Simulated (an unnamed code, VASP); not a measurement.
## ZrGe2Mo in two plane-wave programs

One calculation is typed for both programs; each brings its own data sets and cutoff. How far apart do they land? The cell is invented: As first built, before any earlier steps moved the atoms (in the runner's words): it takes the ZrMoC2 structure with some of its atoms replaced by other elements, volume scaled by an estimate. It may not be a known or stable phase. The cell is taken from a series of VASP runs on this material, whose earlier steps may have relaxed, scaled or displaced it; both programs get it as it stands.

Program: the unnamed code. Level of theory: plane waves, with VASP 6.6.1 beside it; single point at r2SCAN. Results are calculated unless marked as measured.

## 1. Starting point

Symmetry: R-3m, No. 166, trigonal system. The conventional cell has a = 3.719 Å, b = 3.719 Å, c = 18.392 Å, α = 90.00°, β = 90.00°, γ = 120.00°. Nearest to Mo lie 6 Ge at 2.57 Å. Nearest to Zr lie 6 Ge at 2.71 Å. Nearest to Ge lie 3 Mo at 2.57 Å and 3 Zr at 2.71 Å. As first built, before any earlier steps moved the atoms (in the runner's words): sites of the ZrMoC2 structure (space group 166) filled with other elements, volume scaled by an estimate. Farther neighbours are not listed.

## 2. The unnamed code: single point, r2SCAN

The unnamed code runs on its default PAW (the set named soft_2) files.

With cell and atoms fixed, the geometry can't cause a difference; cores, projectors, grids and the points listed under the comparison can.

input.yaml

```yaml
crystal:
  lattice:
    - [1.8595079938, 1.0735871072, 6.1306764934]
    - [-1.8595079938, 1.0735871072, 6.1306764934]
    - [0.0, -2.1471753466, 6.1306765056]
  atoms:
    - { symbol: Mo, position: [0.0, 0.0, 0.0] }
    - { symbol: Zr, position: [0.5, 0.5, 0.5] }
    - { symbol: Ge, position: [0.2565671839, 0.2565671839, 0.2565671839] }
    - { symbol: Ge, position: [0.7434328161, 0.7434328161, 0.7434328161] }
hamiltonian:
  xc: r2scan
  pseudopotentials: { kind: paw }
kpoints:
  mp_grid: { grid: [7, 7, 7] }
scf:
  occupations: { method: gaussian, width: 0.05 }
  n_extra_bands: 5
output:
  forces: true
  stress: true
  eigenvalues: true
```

The run is started by

```
> dft run input.yaml --threads 2 --pin off --max-ram 4608MiB --backend cpu --events-out ev --progress --plain --runs-dir out
```

Numbers of over 12 decimals in the logs are rounded to 6 here.

The program printed:

```text
basis.fft_grid_basis auto: the FFT boxes are laid along the combinations [[1, 0, -1], [0, 1, -1], [0, 0, 1]] of the cell's own vectors, 3.719, 3.719 and 6.496 Å long. The dense box has 30×30×48 points. Along the cell's own vectors, as sized, it would have 48×48×48, 2.56 times as many. Of the 12 symmetry operations that the crystal satisfies within crystal.symmetry.tolerance (time reversal apart; of a slab, those that [...]
scf.n_extra_bands = 5 over 27 filled bands (N_el = 54.0): the run solves 32 bands
Engine: dft, aarch64-unknown-linux-gnu
Pseudopotentials: kind: paw
Pseudopotential: Mo, paw, valence charge 14, recommended cutoff 500 eV (meta_gga), Mo.paw
Pseudopotential: Zr, paw, valence charge 12, recommended cutoff 500 eV (meta_gga), Zr.paw
Pseudopotential: Ge, paw, valence charge 14, recommended cutoff 500 eV (meta_gga), Ge.paw
Functional definition: r2SCAN
  parameter k0 = 0.174
  parameter k1 = 0.065
  parameter a1 = 4.9479
  exchange = r2scan_x(k0 = k0, k1 = k1, a1 = a1)
  correlation = r2scan_c
Crystal: 4 atoms, lattice volume = 73.434 Å³
Basis set: ecut = 500 eV, 1865 PW (Γ), FFT grids on a1−a3, a2−a3, a3, exchange–correlation on 120×120×192 points (64 copies of the dense FFT grid, shifted against one another)
Bands: 32, of which v1, the nominal top of the filled ones, is band 27 counted from 1 (26 counted from 0)
Symmetry: 12 space group operations
Space group: R-3m (ITA 166), of the structure as read, at distance tolerance 4.2e-5 Å
k-points: 44 of 343
Non-local potential: Mo, projectors of the file, l = 0: 3, l = 1: 2, l = 2: 2, l = 3: 1
Non-local potential: Zr, projectors of the file, l = 0: 3, l = 1: 2, l = 2: 2, l = 3: 2
Non-local potential: Ge, projectors of the file, l = 0: 2, l = 1: 2, l = 2: 3, l = 3: 1
PAW form: soft (Blöchl's): semilocal exchange-correlation on the pseudo side does not see the compensation charge
PAW frozen core: Mo, regenerated for the run's functional (the file was generated under x = pbe(κ = 0.804, μ = 0.219515), c = pbe(β = 0.066725))
PAW frozen core: Zr, regenerated for the run's functional (the file was generated under x = pbe(κ = 0.804, μ = 0.219515), c = pbe(β = 0.066725))
PAW frozen core: Ge, regenerated for the run's functional (the file was generated under x = pbe(κ = 0.804, μ = 0.219515), c = pbe(β = 0.066725))
PAW one-centre angular grid: Mo, 590 points (default); XC on 160 Gauss nodes
PAW one-centre angular grid: Zr, 590 points (default); XC on 160 Gauss nodes
PAW one-centre angular grid: Ge, 590 points (default); XC on 160 Gauss nodes
Initial density: superposition of atomic densities (neutral atoms: chi_scale 0, normalization atom), corrected by the library's trained network
Initial wavefunctions: pseudopotential atomic-orbital guess
Functional: x = r2scan, c = r2scan; τ floored in thin density (d = 2e-4 eV/Å³)
SCF iter   1: F=—  HF=-17769.209510 eV  |F-HF|=—  |Δ(HF+E_count)|=         —  Δρ=1.44e-2  dr2=2.13e-1  dr2_τ=2.82e-2  ethr=1.77e-3  ⟨swp⟩=5.9  Hψ=4949  notcnv=0
preconditioner: auto → Resta (q_TF=auto, 2.592 Å⁻¹)  ε∞=3.3  [insulator: Δε(μ)=0.089 eV  Ē_g=18.801 eV  σ=0.050 eV  W_gap=0.73  n_scr=22 (ndim 8)  ℏωp=28.7 eV  f_vac=0.000  D(μ)=1.35/eV (n_scr^D=2)  ε∞_Penn≈3.3]
SCF iter   2: F=—  HF=-17769.241540 eV  |F-HF|=—  |Δ(HF+E_count)|=   3.20e-2  Δρ=7.64e-3  dr2=1.04e-1  dr2_τ=1.11e-2  ethr=3.95e-4  ⟨swp⟩=3.0  Hψ=3065  notcnv=0  defer=25
SCF iter   3: F=—  HF=-17769.242544 eV  |F-HF|=—  |Δ(HF+E_count)|=   1.00e-3  Δρ=6.60e-3  dr2=9.28e-2  dr2_τ=7.63e-3  ethr=1.92e-4  ⟨swp⟩=2.1  Hψ=1875  notcnv=0  defer=25
SCF iter   4: F=—  HF=-17769.236834 eV  |F-HF|=—  |Δ(HF+E_count)|=   5.71e-3  Δρ=2.53e-3  dr2=2.92e-3  dr2_τ=1.28e-4  ethr=1.72e-4  ⟨swp⟩=2.0  Hψ=1748  notcnv=0  defer=25
SCF iter   5: F=—  HF=-17769.238540 eV  |F-HF|=—  |Δ(HF+E_count)|=   1.71e-3  Δρ=5.93e-4  dr2=2.13e-4  dr2_τ=1.10e-5  ethr=5.40e-6  ⟨swp⟩=2.0  Hψ=1802  notcnv=0  defer=25
SCF iter   6: F=—  HF=-17769.238726 eV  |F-HF|=—  |Δ(HF+E_count)|=   1.87e-4  Δρ=1.71e-4  dr2=2.38e-5  dr2_τ=1.72e-6  ethr=3.94e-7  ⟨swp⟩=3.0  Hψ=2533  notcnv=0  defer=25
SCF iter   7: F=—  HF=-17769.238750 eV  |F-HF|=—  |Δ(HF+E_count)|=   2.36e-5  Δρ=4.81e-5  dr2=1.51e-6  dr2_τ=1.73e-7  ethr=4.40e-8  ⟨swp⟩=2.1  Hψ=1887  notcnv=0  defer=25
SCF iter   8: F=—  HF=-17769.238753 eV  |F-HF|=—  |Δ(HF+E_count)|=   2.80e-6  Δρ=1.36e-5  dr2=1.08e-7  dr2_τ=1.25e-8  ethr=2.80e-9  ⟨swp⟩=2.5  Hψ=2470  notcnv=0  defer=25
SCF iter   9: F=-17769.238753 eV  HF=-17769.238753 eV  |F-HF|=1.39e-8  |Δ(HF+E_count)|=   3.57e-7  Δρ=3.57e-6  dr2=1.08e-8  dr2_τ=9.86e-10  ethr=1.85e-10  ⟨swp⟩=7.5  Hψ=5444  notcnv=0
SCF 1 converged in 9 iterations: F = -17769.238753 eV  dr2 = 1.08e-8
  greatest PAW one-centre occupation: 0.998 electrons in one spin orbital (limit 2), on the Ge atom at site 3 (counted from 0), in its partial waves of l = 2
SCF converged after 9 iterations
Free energy (F): -17769.238753 eV
Harris-Foulkes:  -17769.238753 eV  (|F-HF|=1.39e-8)
Internal energy: -17769.237782 eV  (E = F + TS)
E sigma→0 (E₀):  -17769.238268 eV
Entropy (-TS):   -0.000971 eV (-0.243 meV/atom)
Fermi energy:    14.733017 eV
--- Per-component energies (eV) ---
  E_band       = -401.691802
  E_kinetic    = 997.587926
  E_local      = -5939.468324  (includes V_loc(G=0)·N_el)
  E_nonlocal   = 1062.979138
  E_hartree    = 2460.408080
  E_xc         = -474.159100
  E_vxc        = -605.483864  (∫ρ·V_xc dr)
  E_paw        = -10255.701417  (= ΣΔE_a)
  E_vpaw       = -875.342668  (= ΣTr[D̂ρ^β])
  E_aug_tail   = 0.000042  (compensation charges beyond the density's cutoff)
  E_vtau       = 37.222335  (kinetic-family band-sum trace: ∫τ·v_τ [+ j·A + Jᵃ·Aᵃ] dr)
  E_ewald      = -5618.326650
  E_core_change = -2.557477  (= ΣΔE_core)
  E_smearing   = -0.000971  (= −TS)
  E_closure    = 0.000000  (closes the sum)
  Σ components = -17769.238753   (vs F -17769.238753, Δ=0.00e0)
--- Forces (eV/Å), atoms counted from 1 ---
  atom   1  Mo     0.00000000     0.00000000     0.00000000
  atom   2  Zr     0.00000000    -0.00000000     0.00000000
  atom   3  Ge     0.00000000    -0.00000000     0.00521003
  atom   4  Ge     0.00000000     0.00000000    -0.00521003
  max |Σ_I F_I| component: 1.16e-18 eV/Å
--- Stress (GPa, compression-positive) ---
        0.345257       0.000000       0.000000
        0.000000       0.345257       0.000000
        0.000000       0.000000       0.331801
  P = ⅓ Tr σ = 0.3408 GPa (3.408 kbar)
--- Band table (eV; the first three rows and the last of 44) ---
  k-point 0: bands = [... 23 lower, 13.5795, 13.5795, 13.7350, 14.6145, 14.6145, 16.3755, 16.3755, 17.0651, ... 1 higher]
  k-point 1: bands = [... 23 lower, 12.9133, 13.3371, 13.4562, 13.8630, 14.6999, 15.9648, 16.0850, 16.9081, ... 1 higher]
  k-point 2: bands = [... 23 lower, 11.7657, 12.5144, 12.9134, 14.0663, 14.8642, 15.6237, 16.3061, 16.6664, ... 1 higher]
  k-point 43: bands = [... 23 lower, 12.2655, 12.5361, 13.1091, 13.9315, 14.3200, 15.7627, 15.8167, 16.8778, ... 1 higher]
```

Run time: 15 s. Hardware: 2 threads of Arm Neoverse N1, shared host; peak memory 0.62 GiB; 29 s of CPU time.

The run ends at a pressure of 0.34 GPa, with forces up to 0.0052 eV/Å.

## 3. VASP: single point, r2SCAN

The same cell, functional, mesh and smearing now go to VASP, with its own data sets and cutoff.

Lines of VASP's logs that name or quote its potential files are left out.

INCAR

```
SYSTEM = ZrGe2Mo
PREC = Accurate
ENCUT = 410
EDIFF = 1E-06
NELM = 100
ISMEAR = 0
SIGMA = 0.05
LREAL = .FALSE.
ALGO = Normal
METAGGA = R2SCAN
LASPH = .TRUE.
NBANDS = 33
LORBIT = 11
LWAVE = .FALSE.
LCHARG = .TRUE.
ISIF = 2
LELF = .TRUE.
LVHAR = .TRUE.
```

POSCAR

```
ZrGe2Mo
1.0
    1.8595079938      1.0735871072      6.1306764934
   -1.8595079938      1.0735871072      6.1306764934
    0.0000000000     -2.1471753466      6.1306765056
Mo Zr Ge
1 1 2
Direct
    0.0000000000      0.0000000000      0.0000000000
    0.5000000000      0.5000000000      0.5000000000
    0.2565671839      0.2565671839      0.2565671839
    0.7434328161      0.7434328161      0.7434328161
```

KPOINTS

```
Automatic mesh
0
Gamma
7 7 7
0 0 0
```

PAW data sets: Mo_sv, Zr_sv and Ge_d (PBE family, release 64).

The run is started by

```
> mpirun -np 2 vasp_std
```

The program printed:

```text
[banner, memory and clock lines left out]
running    2 mpi-ranks, on    1 nodes
 distrk:  each k-point on    2 cores,    1 groups
 distr:  one band on    1 cores,    2 groups

 POSCAR found type information on POSCAR MoZrGe
 POSCAR found :  3 types and       4 ions
|                                                                             |
|               ----> ADVICE to this user running VASP <----                  |
|                                                                             |
|     You enforced a specific xc type in the INCAR file but a different       |
|     [... a line on the potential file left out ...]
|     I HOPE YOU KNOW WHAT YOU ARE DOING!                                     |
|                                                                             |

 LDA part: xc-table for (None), standard interpolation
|                                                                             |
|           W    W    AA    RRRRR   N    N  II  N    N   GGGG   !!!           |
|           W    W   A  A   R    R  NN   N  II  NN   N  G    G  !!!           |
|           W    W  A    A  R    R  N N  N  II  N N  N  G       !!!           |
|           W WW W  AAAAAA  RRRRR   N  N N  II  N  N N  G  GGG   !            |
|           WW  WW  A    A  R   R   N   NN  II  N   NN  G    G                |
|           W    W  A    A  R    R  N    N  II  N    N   GGGG   !!!           |
|                                                                             |
|     The number of bands has been changed from the values supplied in        |
|     The orbitals not found in the WAVECAR file will be initialized with     |
|     random numbers, which is usually adequate. For correlated               |
|     calculations, however, you should redo the groundstate calculation.     |
|     I found NBANDS = 33. Now, NBANDS = 34.                                  |
|                                                                             |

 POSCAR, INCAR and KPOINTS ok, starting setup
 FFT: planning ... GRIDC
 FFT: planning ... GRID_SOFT
 FFT: planning ... GRID
 WAVECAR not read
 entering main loop
       N       E                     dE             d eps       ncg     rms          rms(c)
DAV:   1     0.482345414481E+03    0.48235E+03   -0.24328E+04  3726   0.332E+03
DAV:   2    -0.126711873502E+02   -0.49502E+03   -0.48288E+03  3016   0.744E+02
DAV:   3    -0.877889647699E+02   -0.75118E+02   -0.73664E+02  4074   0.192E+02
DAV:   4    -0.931659743332E+02   -0.53770E+01   -0.52894E+01  4508   0.466E+01
DAV:   5    -0.933522691300E+02   -0.18629E+00   -0.18607E+00  4428   0.735E+00    0.229E+01
DAV:   6    -0.777780396385E+02    0.15574E+02   -0.17707E+01  4302   0.334E+01    0.559E+00
DAV:   7    -0.778425747840E+02   -0.64535E-01   -0.12574E+01  3850   0.137E+01    0.514E+00
DAV:   8    -0.773186059628E+02    0.52397E+00   -0.33571E+00  3522   0.567E+00    0.170E+00
DAV:   9    -0.773734939657E+02   -0.54888E-01   -0.16444E-01  3664   0.209E+00    0.636E-01
DAV:  10    -0.773804558393E+02   -0.69619E-02   -0.14267E-02  4148   0.938E-01    0.258E-01
DAV:  11    -0.773814817444E+02   -0.10259E-02   -0.39028E-03  4146   0.357E-01    0.874E-02
DAV:  12    -0.773815407146E+02   -0.58970E-04   -0.82875E-04  4036   0.211E-01    0.563E-02
DAV:  13    -0.773815435772E+02   -0.28626E-05   -0.98984E-05  3946   0.569E-02    0.120E-02
DAV:  14    -0.773815443202E+02   -0.74297E-06   -0.11159E-05  3408   0.237E-02    0.469E-03
DAV:  15    -0.773815429892E+02    0.13310E-05   -0.61161E-07  1824   0.604E-03    0.172E-03
DAV:  16    -0.773815429557E+02    0.33453E-07   -0.18804E-07  1672   0.363E-03
   1 F= -.77381543E+02 E0= -.77381063E+02  d E =-.959167E-03
```

Parts of OUTCAR (step 3):

```text
ion  position               nearest neighbor table
   1  0.000  0.000  0.000-   4 2.57   4 2.57   3 2.57   3 2.57   4 2.57   3 2.57
   2  0.500  0.500  0.500-   3 2.71   3 2.71   4 2.71   4 2.71   3 2.71   4 2.71
   3  0.257  0.257  0.257-   1 2.57   1 2.57   1 2.57   2 2.71   2 2.71   2 2.71
   4  0.743  0.743  0.743-   1 2.57   1 2.57   1 2.57   2 2.71   2 2.71   2 2.71

  LATTYP: Found a trigonal (rhomboedric) cell.
 ALAT       =     6.4958104592
 COS(alpha) =     0.8361073722

 Subroutine GETGRP returns: Found 12 space group operations
 (whereof 12 operations were pure point group operations)

The static configuration has the point symmetry D_3d.

 Found     44 irreducible k-points:

   k-points           NKPTS =     44   k-points in BZ     NKDIM =     44   number of bands    NBANDS=     34

   dimension x,y,z NGX =    48 NGY =   48 NGZ =   48
   dimension x,y,z NGXF=    96 NGYF=   96 NGZF=   96

   ENCUT  =  410.0 eV  30.13 Ry    5.49 a.u.  10.72 10.72 10.72*2*pi/ulx,y,z

   NELECT =      54.0000    total number of electrons

 k-points in reciprocal lattice and weights: Automatic mesh
   0.00000000  0.00000000  0.00000000       0.003
   0.14285714  0.00000000  0.00000000       0.017
   0.28571429 -0.00000000  0.00000000       0.017
   0.42857143  0.00000000  0.00000000       0.017
   0.14285714  0.14285714  0.00000000       0.017
   0.28571429  0.14285714 -0.00000000       0.035
   0.42857143  0.14285714  0.00000000       0.035
  -0.42857143  0.14285714  0.00000000       0.035
  -0.28571429  0.14285714  0.00000000       0.035
[...]
0.42857143  0.42857143  0.42857143       0.006
  -0.42857143  0.42857143  0.42857143       0.017

 average (electrostatic) potential at core
       1 -78.1074       2 -80.5216       3 -74.7288       4 -74.7288

 E-fermi :   9.1339

 k-point     1 :       0.0000    0.0000    0.0000
  band No.  band energies     occupation
    ...
     24       7.9798      2.00000
     25       7.9798      2.00000
     26       8.1360      2.00000
     27       9.0164      1.99911
     28       9.0164      1.99911
     29      10.7738      0.00000
     30      10.7738      0.00000
     31      11.4613      0.00000
     32      11.5055      0.00000
     33      11.5055      0.00000
    ...

 k-point     2 :       0.1429    0.0000    0.0000
  band No.  band energies     occupation
    ...
     24       7.3118      2.00000
     25       7.7366      2.00000
     26       7.8563      2.00000
     27       8.2635      2.00000
     28       9.1018      1.63571
     29      10.3632      0.00000
     30      10.4841      0.00000
     31      11.3066      0.00000
     32      11.5830      0.00000
     33      12.3171      0.00000
    ...

 k-point     3 :       0.2857   -0.0000    0.0000
  band No.  band energies     occupation
    ...
     23       5.5858      2.00000
     24       6.1623      2.00000
     25       6.9131      2.00000
     26       7.3123      2.00000
     27       8.4660      2.00000
     28       9.2658      0.00019
     29      10.0210      0.00000
     30      10.7066      0.00000
     31      11.0677      0.00000
     32      11.9106      0.00000
    ...

  Total        0.0192656      0.0192656      0.0008140      0.0000000     -0.0000000      0.0000000
  in kB        0.4203380      0.4203380      0.0177596      0.0000000     -0.0000000      0.0000000
  external PRESSURE =       0.2861452 kB  Pullay stress =       0.0000000 kB

  energy-cutoff  :      410.00
  volume of cell :       73.43
      direct lattice vectors                 reciprocal lattice vectors
     1.859507994  1.073587107  6.130676493     0.268888330  0.155242744  0.054371388
    -1.859507994  1.073587107  6.130676493    -0.268888330  0.155242744  0.054371388
     0.000000000 -2.147175347  6.130676506     0.000000000 -0.310485487  0.054371360

 POSITION                                       TOTAL-FORCE (eV/Angst)
 -----------------------------------------------------------------------------------
      0.00000      0.00000      0.00000        -0.000000     -0.000000     -0.000000
      0.00000     -0.00000      9.19601         0.000000     -0.000000     -0.000000
      0.00000     -0.00000      4.71879        -0.000000      0.000000     -0.006929
      0.00000     -0.00000     13.67324        -0.000000     -0.000000      0.006929
 -----------------------------------------------------------------------------------
    total drift:                                0.000000      0.000000      0.000000

  FREE ENERGIE OF THE ION-ELECTRON SYSTEM (eV)
  ---------------------------------------------------
  free  energy   TOTEN  =       -77.3815429557 eV

  energy  without entropy=      -77.3805837886  energy(sigma->0) =      -77.38106337

 total charge
# of ion       s       p       d       tot
------------------------------------------
    1        2.251   6.139   3.961  12.350
    2        2.139   5.980   1.641   9.759
    3        1.132   1.428  10.041  12.601
    4        1.132   1.428  10.041  12.601
--------------------------------------------------
tot          6.653  14.976  25.683  47.312

[... 3 further parts left out ...]
```

The run ends at a pressure of 0.03 GPa, with forces up to 0.0069 eV/Å.

## 4. Differences

Known differences besides the potentials themselves: VASP keeps PBE cores, the unnamed code makes them for the functional; the cutoff is 500 eV in the unnamed code and 410 eV in VASP. Total energies have different zeros and are not compared.

Compared:

```csv
quantity,unnamed code,VASP,difference
pressure (GPa),0.34,0.03,+0.31
pressure without the unnamed code's Pulay correction (GPa),0.27,0.03,+0.24
```

At this near-relaxed geometry the largest component of a force difference is 12 meV/Å. The unnamed code's pressure holds a Pulay correction of 0.07 GPa; VASP's holds none.

## 5. Outcome

| Quantity | Value |
| --- | --- |
| difference in pressure (single point, r2SCAN) | 0.31 GPa |

The difference in pressure is 0.31 GPa (single point, r2SCAN), within the 1 GPa picked in this series as the mark of a large difference. How closely two codes agree says nothing of how well the functional describes the real material.

[Lines on the potential files, build, host, timing and source positions are cut from VASP's logs without a mark.]

[Logs are printed without paths, hosts, clocks, repeated set-up lines and the standing remarks that a program may print on its own settings, such as how far it seeks lower states.]

[Hosts, paths, dates, database ids (printed as entryN), source tags and the programs' standing remarks are cut or masked in the printed files.]
